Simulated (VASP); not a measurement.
# KLuS2 (R-3m) in VASP: further runs, part 2 of 2

VASP 6.6.1. The steps go on from the part before.

### 3 Single point, LDA (equal xx and yy strain of -1 %)

The input, INCAR:

```
PREC = Accurate
ENCUT = 520
EDIFF = 1E-7
ISMEAR = -1
SIGMA = 0.01
LREAL = F
LASPH = T
NELM = 80
ALGO = Normal
ISIF = 2
LWAVE = F
LCHARG = F
GGA = CA
NBANDS = 31
```

The input, KPOINTS:

```
regular mesh
0
Gamma
  7 7 7
```

The input, POSCAR:

```
KLuS2
1.0
    1.9547562176      1.1285790284      7.2903300000
   -1.9547562176      1.1285790284      7.2903300000
    0.0000000000     -2.2571580568      7.2903300000
K Lu S
1 1 2
Direct
    0.0000000000      0.0000000000      0.0000000000
    0.5000000000      0.5000000000      0.5000000000
    0.2336900000      0.2336900000      0.2336900000
    0.7663100000      0.7663100000      0.7663100000
```

Potentials or basis: VASP PAW PBE potentials, release 64 (K_sv, Lu, S).

Command:

```console
$ cat potpaw_PBE.64/K_sv/POTCAR potpaw_PBE.64/Lu/POTCAR potpaw_PBE.64/S/POTCAR > POTCAR
$ mpirun -np 1 vasp_std > vasp.out
```

OUTCAR:

```text
PREC = Accurate
   ENCUT = 520
   EDIFF = 1E-7
   ISMEAR = -1
   LREAL = F
   LASPH = T
   NELM = 80
   ISIF = 2
   GGA = CA

 ion  position               nearest neighbor table
   1  0.000  0.000  0.000-   4 3.14   3 3.14   4 3.14   4 3.14   3 3.14   3 3.14
   2  0.500  0.500  0.500-   3 2.69   4 2.69   3 2.69   3 2.69   4 2.69   4 2.69
   3  0.234  0.234  0.234-   2 2.69   2 2.69   2 2.69   1 3.14   1 3.14   1 3.14
   4  0.766  0.766  0.766-   2 2.69   2 2.69   2 2.69   1 3.14   1 3.14   1 3.14

  LATTYP: Found a trigonal (rhomboedric) cell.
[... 1016 lines left out ...]
  --------------------------------------------------------------------------------------
  -------------------------------------------------------------------------------------
  Total       -1.3446602     -1.3446602     -1.7718711      0.0000000      0.0000000     -0.0000000
  in kB      -22.3254450    -22.3254450    -29.4184432      0.0000000      0.0000000     -0.0000000
  external PRESSURE =     -24.6897777 kB  Pullay stress =       0.0000000 kB

 VOLUME and BASIS-vectors are now :
 -----------------------------------------------------------------------------
  energy-cutoff  :      520.00
  volume of cell :       96.50
      direct lattice vectors                 reciprocal lattice vectors
     1.954756218  1.128579028  7.290330000     0.255786371  0.147678330  0.045722667
    -1.954756218  1.128579028  7.290330000    -0.255786371  0.147678330  0.045722667
     0.000000000 -2.257158057  7.290330000     0.000000000 -0.295356661  0.045722667

 POSITION                                       TOTAL-FORCE (eV/Angst)
 -----------------------------------------------------------------------------------
      0.00000      0.00000      0.00000        -0.000000      0.000000     -0.000000
      0.00000      0.00000     10.93549         0.000000      0.000000      0.000000
      0.00000      0.00000      5.11103        -0.000000     -0.000000     -0.163605
      0.00000      0.00000     16.75996        -0.000000      0.000000      0.163605
 -----------------------------------------------------------------------------------
    total drift:                                0.000000      0.000000     -0.000000

  FREE ENERGIE OF THE ION-ELECTRON SYSTEM (eV)
  ---------------------------------------------------
  free  energy   TOTEN  =       -23.4659061974 eV

  energy  without entropy=      -23.4659061974  energy(sigma->0) =      -23.46590620
```

OSZICAR:

```text
N       E                     dE             d eps       ncg     rms          rms(c)
DAV:   1     0.318704638935E+03    0.31870E+03   -0.19571E+04  4004   0.392E+03
DAV:   2     0.151830953973E+02   -0.30352E+03   -0.28671E+03  3320   0.623E+02
DAV:   3    -0.216762800338E+02   -0.36859E+02   -0.36144E+02  3772   0.121E+02
DAV:   4    -0.244826284963E+02   -0.28063E+01   -0.27877E+01  4616   0.315E+01
DAV:   5    -0.245704643767E+02   -0.87836E-01   -0.87746E-01  3930   0.414E+00    0.856E+00
DAV:   6    -0.234659378097E+02    0.11045E+01   -0.16974E+00  4328   0.691E+01    0.533E+00
DAV:   7    -0.235022531717E+02   -0.36315E-01   -0.27185E+00  3752   0.766E+00    0.350E+00
DAV:   8    -0.234672510042E+02    0.35002E-01   -0.28491E-01  3766   0.602E+00    0.168E+00
DAV:   9    -0.234656612609E+02    0.15897E-02   -0.26754E-02  3924   0.157E+00    0.215E-01
DAV:  10    -0.234658222716E+02   -0.16101E-03   -0.26228E-03  4538   0.393E-01    0.136E-01
DAV:  11    -0.234658871628E+02   -0.64891E-04   -0.28112E-04  3690   0.915E-02    0.493E-02
DAV:  12    -0.234659050315E+02   -0.17869E-04   -0.43387E-05  4163   0.525E-02    0.112E-02
DAV:  13    -0.234659059604E+02   -0.92897E-06   -0.10091E-05  4097   0.211E-02    0.356E-03
DAV:  14    -0.234659061879E+02   -0.22746E-06   -0.12226E-06  3877   0.854E-03    0.230E-03
DAV:  15    -0.234659061974E+02   -0.95315E-08   -0.21670E-07  2963   0.648E-03
   1 F= -.23465906E+02 E0= -.23465906E+02  d E =-.223073E-15
```

Wall time 5.7 min (1 thread of AMD EPYC 9R45 (Zen 5), shared host); peak memory 0.41 GiB.

What came out:

```yaml
Free_energy: -23.4659 eV
Pressure: -2.5 GPa
Largest_force: 0.164 eV/Å
Band_gap_on_the_k_mesh: 2.04 eV (least direct gap 2.87 eV)
```

Forces in eV/Å, atoms in the order of the input:
```
K    0.000  0.000  0.000
Lu   0.000  0.000  0.000
S    0.000  0.000 -0.164
S    0.000  0.000  0.164
```

Levels at points of the mesh, in eV from the valence-band top:
| k point | band 21 | band 22 | band 23 | band 24 | band 25 | band 26 |
| --- | --- | --- | --- | --- | --- | --- |
| (0.00, 0.00, 0.00) | -0.40 | 0.00 | 0.00 | 3.23 | 3.50 | 3.50 |

Caveat: the cell differs from its parent crystal (equal xx and yy strain of -1 %); the PAW data sets were made with another functional, which shifts forces and pressure a little; spin-orbit coupling is left out, which moves the levels of the heavy elements.

### 4 Single point, LDA (equal xx and yy strain of +1 %)

The input, INCAR:

```
SYSTEM = KLuS2
PREC = Accurate ; ENCUT = 520
EDIFF = 1E-6 ; ISMEAR = -1
SIGMA = 0.01 ; LREAL = .FALSE.
LASPH = .TRUE. ; NELM = 100
ALGO = Normal ; ISIF = 2
LWAVE = .FALSE. ; LCHARG = .TRUE.
GGA = CA ; LELF = .TRUE.
LVHAR = .TRUE. ; NBANDS = 31
```

The input, KPOINTS:

```
regular mesh
0
G
  7 7 7
  0 0 0
```

The input, POSCAR:

```
KLuS2
1.0
    1.9942462422      1.1513786048      7.2903300000
   -1.9942462422      1.1513786048      7.2903300000
    0.0000000000     -2.3027572094      7.2903300000
K Lu S
1 1 2
Direct
    0.0000000000      0.0000000000      0.0000000000
    0.5000000000      0.5000000000      0.5000000000
    0.2336900000      0.2336900000      0.2336900000
    0.7663100000      0.7663100000      0.7663100000
```

Command:

```console
$ cat potpaw_PBE.64/K_sv/POTCAR potpaw_PBE.64/Lu/POTCAR potpaw_PBE.64/S/POTCAR > POTCAR
$ mpirun -np 1 vasp_std > vasp.out
```

Wall time 5.5 min (1 thread of AMD EPYC 9R45 (Zen 5), shared host); peak memory 0.42 GiB.

Results (log left out):

```
Free energy            : -23.3804 eV
Pressure               : -4.5 GPa
Largest force          : 0.338 eV/Å
Band gap on the k mesh : 2.17 eV (least direct gap 2.98 eV)
```

Forces in eV/Å, atoms in the order of the input:
```
K    0.000  0.000  0.000
Lu   0.000  0.000  0.000
S    0.000  0.000 -0.338
S    0.000  0.000  0.338
```

Stress tensor (GPa, compression positive):
```
-4.74  0.00  0.00
 0.00 -4.74  0.00
 0.00  0.00 -4.10
```

Levels at points of the mesh, in eV from the valence-band top:
| k point | band 21 | band 22 | band 23 | band 24 | band 25 | band 26 |
| --- | --- | --- | --- | --- | --- | --- |
| (0.00, 0.00, 0.00) | -0.29 | 0.00 | 0.00 | 3.28 | 3.51 | 3.51 |

Caveat: the cell differs from its parent crystal (equal xx and yy strain of +1 %); the cell stands under tension; the PAW data sets were made with another functional, which shifts forces and pressure a little; spin-orbit coupling is left out, which moves the levels of the heavy elements. A k mesh can miss the band edges.

### 5 Overview

```tsv
cell	gap on the mesh (eV)	pressure (GPa)	largest force (eV/Å)
a = 7.625 Å, angles 29.4°, 4 atoms	1.96	-1.3	0.07
a = 7.632 Å, angles 29.7°, 4 atoms	2.04	-2.5	0.16
a = 7.645 Å, angles 30.2°, 4 atoms	2.17	-4.5	0.34
```

Alike in all rows: task single point; level LDA; potentials or basis VASP PAW PBE potentials, release 64 (K_sv, Lu, S); no spin polarisation; k mesh 7 × 7 × 7; cutoff (eV) 520; smearing fermi-dirac 0.01 eV.

Caveats: the PAW data sets were made with another functional, which shifts forces and pressure a little; spin-orbit coupling is left out, which moves the levels of the heavy elements; the cell stands under tension (at least some runs).

Absolute energies hang on the potentials; compare differences alone.
